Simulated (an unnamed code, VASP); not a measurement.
# Ir (fcc): VASP beside the unnamed code

Wanted: the spread between two codes on one cell, functional and k mesh. The cell is taken from a series of runs on this material, whose earlier steps may have relaxed, scaled, displaced or heated it; both programs get it as it stands.

Method: plane waves, with VASP 6.6.1 beside it; PBE0, in the unnamed code.

### 1. The structure

It takes space group Fm-3m (No. 225, cubic). The conventional cell has a = 3.871 Å, b = 3.871 Å, c = 3.871 Å, α = 90.00°, β = 90.00°, γ = 90.00°. Nearest to Ir lie 12 Ir at 2.74 Å.

Structure file:

```cif
data_structure
_symmetry_space_group_name_H-M 'Fm-3m'
_symmetry_Int_Tables_number 225
_cell_length_a 3.8705
_cell_length_b 3.8705
_cell_length_c 3.8705
_cell_angle_alpha 90.000
_cell_angle_beta 90.000
_cell_angle_gamma 90.000
_cell_volume 57.98
loop_
_atom_site_label
_atom_site_type_symbol
_atom_site_symmetry_multiplicity
_atom_site_Wyckoff_symbol
_atom_site_fract_x
_atom_site_fract_y
_atom_site_fract_z
_atom_site_occupancy
Ir1 Ir 4 a 0.00000 0.00000 0.00000 1
```

### 2. The unnamed code: single point, PBE0

The unnamed code runs on its default PAW (the set named soft_2) files.

With cell and atoms fixed, the geometry can't cause a difference; cores, projectors, grids and the points listed under the comparison can.

Input file input.yaml:

```yaml
crystal:
  lattice:
    - [0.0, 1.9352587737, 1.9352587737]
    - [1.9352587737, 0.0, 1.9352587737]
    - [1.9352587737, 1.9352587737, 0.0]
  atoms:
    - { symbol: Ir, position: [0.0, 0.0, 0.0] }
basis:
  ecutwfc: 420
  xc_grid: 2
hamiltonian:
  xc: pbe0
kpoints:
  mp_grid: { grid: [10, 10, 10] }
scf:
  occupations: { method: fermi_dirac, width: 0.05 }
  max_iter: 150
output:
  forces: true
  stress: true
checkpoint:
  write: "../pbe0.run"
  compress: false
  write_wavefunctions: false
  write_every: 100000
```

Run with:

```bash
$ dft run input.yaml --threads 4 --pin off --max-ram 9420MiB --backend cpu --events-out ev --progress --plain --runs-dir out
```

Numbers of over 12 decimals in the logs are rounded to 6 here.

Log:

```text
Warning: output.stress: scf.convergence.dr2_threshold = 1e-7 eV (the SCF's general default) is looser than the 1e-10 eV advised for a printed stress (1e-10 eV for each atom of the cell: 1). What an SCF threshold leaves in a stress goes as its square root, and in the free energy as the threshold itself, and one threshold admits the most on a small cell: [figures from the program's tests cut] Set scf.convergence.dr2_threshold to 1e-10 eV or tighter. The threshold is an SCF's pass mark: one that does not reach it within its budget of iterations ends unconverged, or closes short of it on a stop that the run arms, and scf.convergence.dr2_threshold's page says what that costs each kind of run
Warning: output.stress: scf.exx.energy_threshold = 1e-6 eV is looser than the 1e-8 eV advised for a stress under a hybrid functional (1e-8 eV for each atom of the cell: 1). Every SCF of the exchange loop can meet its threshold on dr2 while the loop round them stops early: no threshold on dr2 bounds what that leaves in the stress. Set scf.exx.energy_threshold to 1e-8 eV or tighter. The threshold is the loop's pass mark: a loop that does not reach it within its budget of cycles ends unconverged, and scf.exx.energy_threshold's page has the law
Engine: dft, aarch64-unknown-linux-gnu
Pseudopotentials: kind: paw
Pseudopotential: Ir, paw, valence charge 17, recommended cutoff 420 eV (normal), Ir.paw
Functional definition: PBE0
  parameter a = 0.25
  parameter kappa = 0.804
  parameter beta = 0.066725
  exchange = (1 - a)*pbe_x(kappa = kappa, mu = beta*pi^2/3) + a*exact_x
  correlation = pbe_c(beta = beta)
Crystal: 1 atoms, lattice volume = 14.496 Å³
Basis set: ecut = 420 eV, 283 PW (Γ), exchange–correlation on 40×40×40 points (8 copies of the dense FFT grid, shifted against one another)
Bands: 13, of which v1, the nominal top of the filled ones, is band 9 counted from 1 (8 counted from 0)
Symmetry: 48 space group operations
Space group: Fm-3m (ITA 225), of the structure as read, at distance tolerance 2.4e-5 Å
k-points: 47 of 1000
Non-local potential: Ir, projectors of the file, l = 0: 3, l = 1: 2, l = 2: 2, l = 3: 1
PAW form: soft (Blöchl's): semilocal exchange-correlation on the pseudo side does not see the compensation charge
PAW frozen core: Ir, regenerated for the run's functional, and the local potential with it (the file was generated under x = pbe(κ = 0.804, μ = 0.219515), c = pbe(β = 0.066725))
PAW one-centre angular grid: Ir, 590 points (default); XC on 64 Gauss nodes
Initial density: superposition of atomic densities (neutral atoms: chi_scale 0, normalization atom), corrected by the library's trained network
Initial wavefunctions: pseudopotential atomic-orbital guess
Functional: x = pbe(κ = 0.804, μ = 0.219515), c = pbe(β = 0.066725), warm-up for x = 0.75 pbe(κ = 0.804, μ = 0.219515) + 0.25 exact, c = pbe(β = 0.066725)
SCF iter   1: F=—  HF=-11935.317445 eV  |F-HF|=—  |Δ(HF+E_count)|=         —  Δρ=7.85e-3  dr2=4.62e-3  ethr=1.77e-3  ⟨swp⟩=6.5  Hψ=2514  notcnv=0
preconditioner: auto → none  [metal: Δε(μ)=0.016 eV  Ē_g=13.958 eV  σ=0.050 eV  W_gap=0.08  n_scr=0 (ndim 8)  ℏωp=29.3 eV  f_vac=0.000  D(μ)=1.12/eV (n_scr^D=14)]
iter 2 solved again at ethr=1.09e-6 eV; its pass at ethr=2.72e-5 eV (dr2=1.85e-4 eV) is discarded
SCF iter   2: F=—  HF=-11935.316725 eV  |F-HF|=—  |Δ(HF+E_count)|=   7.21e-4  Δρ=2.67e-3  dr2=1.84e-4  ethr=1.09e-6  ⟨swp⟩=2.0  Hψ=2468  notcnv=0
SCF iter   3: F=—  HF=-11935.316924 eV  |F-HF|=—  |Δ(HF+E_count)|=   2.00e-4  Δρ=1.35e-3  dr2=3.85e-5  ethr=1.08e-6  ⟨swp⟩=2.0  Hψ=1026  notcnv=0
SCF iter   4: F=—  HF=-11935.316996 eV  |F-HF|=—  |Δ(HF+E_count)|=   7.15e-5  Δρ=5.28e-4  dr2=6.01e-6  ethr=2.26e-7  ⟨swp⟩=2.1  Hψ=1033  notcnv=0
SCF iter   5: F=—  HF=-11935.317007 eV  |F-HF|=—  |Δ(HF+E_count)|=   1.15e-5  Δρ=1.01e-4  dr2=2.19e-7  ethr=3.54e-8  ⟨swp⟩=3.0  Hψ=1095  notcnv=0
SCF iter   6: F=—  HF=-11935.317008 eV  |F-HF|=—  |Δ(HF+E_count)|=   4.40e-7  Δρ=9.77e-6  dr2=1.99e-9  ethr=1.29e-9  ⟨swp⟩=3.0  Hψ=1146  notcnv=0
SCF iter   7: F=-11935.317008 eV  HF=-11935.317008 eV  |F-HF|=1.82e-12  |Δ(HF+E_count)|=   4.17e-9  Δρ=5.07e-7  dr2=7.20e-12  ethr=1.17e-11  ⟨swp⟩=3.0  Hψ=1258  notcnv=0
SCF 1 converged in 7 iterations: F = -11935.317008 eV  dr2 = 7.20e-12
  greatest PAW one-centre occupation: 1.000 electrons in one spin orbital (limit 2), on the Ir atom at site 0 (counted from 0), in its partial waves of l = 0
Initial density: handed on by an earlier stage of this run
Initial wavefunctions: those handed on with the density
Functional: x = 0.75 pbe(κ = 0.804, μ = 0.219515) + 0.25 exact, c = pbe(β = 0.066725)
Frozen-core exchange: fock
iter 1 solved again at ethr=3.10e-5 eV; its pass at ethr=1.00e-1 eV (dr2=5.27e-3 eV) is discarded
SCF iter   1: F=—  HF=-11934.143878 eV  |F-HF|=—  |Δ(HF+E_count)|=         —  Δρ=1.10e-2  dr2=1.30e-2  ethr=3.10e-5  ⟨swp⟩=3.7  Hψ=2613  notcnv=0
preconditioner: auto → none  [insulator: Δε(μ)=0.384 eV  Ē_g=16.196 eV  σ=0.050 eV  W_gap=0.70  n_scr=0 (ndim 8)  ℏωp=29.3 eV  f_vac=0.000  D(μ)=0.53/eV (n_scr^D=0)]
[...]
SCF 2 converged in 5 iterations: F = -11934.141647 eV  dr2 = 2.72e-8
hybrid outer 1: dexx = +1.114e-2 eV, tail = 1.23e-2 eV
Frozen-core exchange: fock
[...]
preconditioner: auto → none  [insulator: Δε(μ)=0.238 eV  Ē_g=16.248 eV  σ=0.050 eV  W_gap=0.69  n_scr=0 (ndim 8)  ℏωp=29.3 eV  f_vac=0.000  D(μ)=0.24/eV (n_scr^D=0)]
[...]
SCF 3 converged in 4 iterations: F = -11934.159534 eV  dr2 = 2.95e-9
  Residual-converged pass: ⟨swp⟩=3.8  Hψ=1452  notcnv=0  max |occ|·‖R‖ = 2.4e-6 eV (tolerance 2.4e-6 eV)  dr2=2.75e-9  dr2_onsite=6.13e-10  max |Δocc| = 5.9e-11
hybrid outer 2: dexx = +7.243e-3 eV, tail = 2.27e-2 eV, Δε = 3.02e-1 eV (about 3.60e-1 eV left of the loop's levels)
Frozen-core exchange: fock
[...]
preconditioner: auto → none  [insulator: Δε(μ)=0.590 eV  Ē_g=16.257 eV  σ=0.050 eV  W_gap=0.75  n_scr=0 (ndim 8)  ℏωp=29.3 eV  f_vac=0.000  D(μ)=0.18/eV (n_scr^D=0)]
[...]
SCF 4 stopped early in 3 iterations: F = -11934.168934 eV  dr2 = 3.07e-5
hybrid outer 3: dexx = +6.517e-4 eV, tail = 7.25e-3 eV, Δε = 3.40e-1 eV (about 7.54e-2 eV left of the loop's levels)
Frozen-core exchange: fock
[...]
preconditioner: auto → none  [insulator: Δε(μ)=0.597 eV  Ē_g=16.260 eV  σ=0.050 eV  W_gap=0.75  n_scr=0 (ndim 8)  ℏωp=29.3 eV  f_vac=0.000  D(μ)=0.18/eV (n_scr^D=0)]
SCF iter   2: F=—  HF=-11934.168781 eV  |F-HF|=—  |Δ(HF+E_count)|=   5.15e-7  Δρ=1.66e-5  dr2=8.65e-6  ethr=7.55e-9  ⟨swp⟩=2.1  Hψ=1023  notcnv=0
SCF iter   3: F=—  HF=-11934.168998 eV  |F-HF|=—  |Δ(HF+E_count)|=   2.17e-4  Δρ=1.21e-4  dr2=1.11e-6  ethr=1.09e-10  ⟨swp⟩=4.0  Hψ=1627  notcnv=0
SCF iter   4: F=—  HF=-11934.168998 eV  |F-HF|=—  |Δ(HF+E_count)|=   2.38e-7  Δρ=4.90e-6  dr2=5.00e-7  ethr=1.09e-10  ⟨swp⟩=3.0  Hψ=1423  notcnv=0
SCF iter   5: F=—  HF=-11934.169000 eV  |F-HF|=—  |Δ(HF+E_count)|=   1.81e-6  Δρ=4.25e-5  dr2=1.21e-7  ethr=8.94e-12  ⟨swp⟩=4.0  Hψ=1764  notcnv=0  defer=1
SCF iter   6: F=—  HF=-11934.169000 eV  |F-HF|=—  |Δ(HF+E_count)|=   2.15e-8  Δρ=8.19e-7  dr2=6.38e-8  ethr=8.94e-12  ⟨swp⟩=3.0  Hψ=1427  notcnv=0
Mixer restart at iter 6: flushing history
SCF iter   7: F=—  HF=-11934.169000 eV  |F-HF|=—  |Δ(HF+E_count)|=   2.16e-7  Δρ=1.55e-5  dr2=1.54e-8  ethr=1.00e-12  ⟨swp⟩=4.0  Hψ=1603  notcnv=0
SCF iter   8: F=-11934.169000 eV  HF=-11934.169000 eV  |F-HF|=4.95e-10  |Δ(HF+E_count)|=   2.62e-8  Δρ=6.49e-6  dr2=2.87e-9  ethr=1.00e-12  ⟨swp⟩=3.1  Hψ=1432  notcnv=0
SCF 5 converged in 8 iterations: F = -11934.169000 eV  dr2 = 2.87e-9
  Residual-converged pass: ⟨swp⟩=1.7  Hψ=662  notcnv=0  max |occ|·‖R‖ = 2.4e-6 eV (tolerance 2.4e-6 eV)  dr2=2.87e-9  dr2_onsite=1.39e-10  max |Δocc| = 8.9e-16
hybrid outer 4: dexx = +1.102e-5 eV, tail = 1.88e-7 eV, Δε = 9.98e-3 eV (about 1.06e-3 eV left of the loop's levels)
Frozen-core exchange: fock
SCF iter   1: F=—  HF=-11934.169000 eV  |F-HF|=—  |Δ(HF+E_count)|=         —  Δρ=1.00e-5  dr2=2.35e-9  ethr=7.84e-10  ⟨swp⟩=3.3  Hψ=1377  notcnv=0
preconditioner: auto → none  [insulator: Δε(μ)=0.596 eV  Ē_g=16.261 eV  σ=0.050 eV  W_gap=0.75  n_scr=0 (ndim 8)  ℏωp=29.3 eV  f_vac=0.000  D(μ)=0.18/eV (n_scr^D=0)]
SCF iter   2: F=-11934.169000 eV  HF=-11934.169000 eV  |F-HF|=3.15e-10  |Δ(HF+E_count)|=  3.69e-10  Δρ=5.38e-6  dr2=6.50e-10  ethr=1.32e-11  ⟨swp⟩=2.0  Hψ=1019  notcnv=0  defer=1
SCF 6 converged in 2 iterations: F = -11934.169000 eV  dr2 = 6.50e-10
  Residual-converged pass: ⟨swp⟩=2.0  Hψ=999  notcnv=0  max |occ|·‖R‖ = 2.4e-6 eV (tolerance 2.4e-6 eV)  dr2=6.49e-10  dr2_onsite=7.07e-11  max |Δocc| = 1.8e-15
hybrid outer 5: dexx = +7.550e-10 eV, tail = 1.51e-9 eV, Δε = 7.57e-5 eV (about 4.14e-5 eV left of the loop's levels), ΔF = 6.16e-31 eV/Å (tail inf)
hybrid SCF converged: 5 outer / 22 inner (+7 warm-up), last move |dexx| = 7.55e-10 eV, tail = 1.51e-9 eV
Stability not checked: this state was not tested for a lower state beside it, because the functional holds exact exchange (a hybrid, or Hartree-Fock), whose exchange loop this test does not read (fock_operator; see scf.lower_state_search)
Free energy (F): -11934.169000 eV
Frozen-core exchange: fock
Harris-Foulkes:  -11934.169000 eV  (|F-HF|=3.15e-10)
Internal energy: -11934.167630 eV  (E = F + TS)
E sigma→0 (E₀):  -11934.168315 eV
Entropy (-TS):   -0.001370 eV (-1.370 meV/atom)
Fermi energy:    24.521024 eV
--- Per-component energies (eV) ---
  E_band       = -138.982401
  E_kinetic    = 621.419898
  E_local      = -1087.999680  (includes V_loc(G=0)·N_el)
  E_nonlocal   = 73.430821
  E_hartree    = 415.043106
  E_xc         = -206.297536
  E_vxc        = -230.871509  (∫ρ·V_xc dr)
  E_exx        = -63.871431  (= α·E_x^exact, valence–valence)
  E_paw        = -9218.905218  (= ΣΔE_a)
  E_vpaw       = -217.305354  (= ΣTr[D̂ρ^β])
  E_aug_tail   = 0.000053  (compensation charges beyond the density's cutoff)
  E_ewald      = -2464.772737
  E_core_change = -2.214905  (= ΣΔE_core)
  E_smearing   = -0.001370  (= −TS)
  E_closure    = 0.000000  (closes the sum)
  Σ components = -11934.169000   (vs F -11934.169000, Δ=1.82e-12)
--- Forces (eV/Å), atoms counted from 1 ---
  atom   1  Ir     0.00000000    -0.00000000    -0.00000000
  max |Σ_I F_I| component: 6.25e-31 eV/Å
--- Stress (GPa, compression-positive) ---
      -12.916882      -0.000000       0.000000
        0.000000     -12.916882      -0.000000
        0.000000      -0.000000     -12.916882
  P = ⅓ Tr σ = -12.9169 GPa (-129.169 kbar)
--- Band table (eV; the first three rows and the last of 47) ---
  k-point 0: bands = [... 5 lower, 19.9251, 19.9251, 19.9251, 22.4486, 22.4486, 39.6805]
  k-point 1: bands = [... 5 lower, 19.7013, 20.1329, 20.1329, 22.3612, 22.3612, 40.4440]
  k-point 2: bands = [... 5 lower, 19.3790, 20.3889, 20.3889, 22.5363, 22.5363, 40.8565]
  k-point 46: bands = [... 5 lower, 17.9951, 20.1157, 22.3847, 26.9791, 33.5753, 34.2183]
  guard bands above this table: 2 of the run's 13 bands. The solve was not asked for them (output.publish_guard_bands: true or output.eigenvalues: true publishes all)
```

The job ended after 66 s (4 threads of Arm Neoverse V2, overloaded host; peak memory 1.4 GiB).

The run ends at a pressure of -12.92 GPa.

(Continued in part 2 of 2.)

[Lines on the potential files, build, host, timing and source positions are cut from VASP's logs without a mark.]

[Logs are printed without paths, hosts, clocks, repeated set-up lines and the standing remarks that a program may print on its own settings, such as how far it seeks lower states.]

[Hosts, paths, dates, database ids (printed as entryN), source tags and the programs' standing remarks are cut or masked in the printed files.]

[VASP runs that did not converge can be left out without a line of their own.]
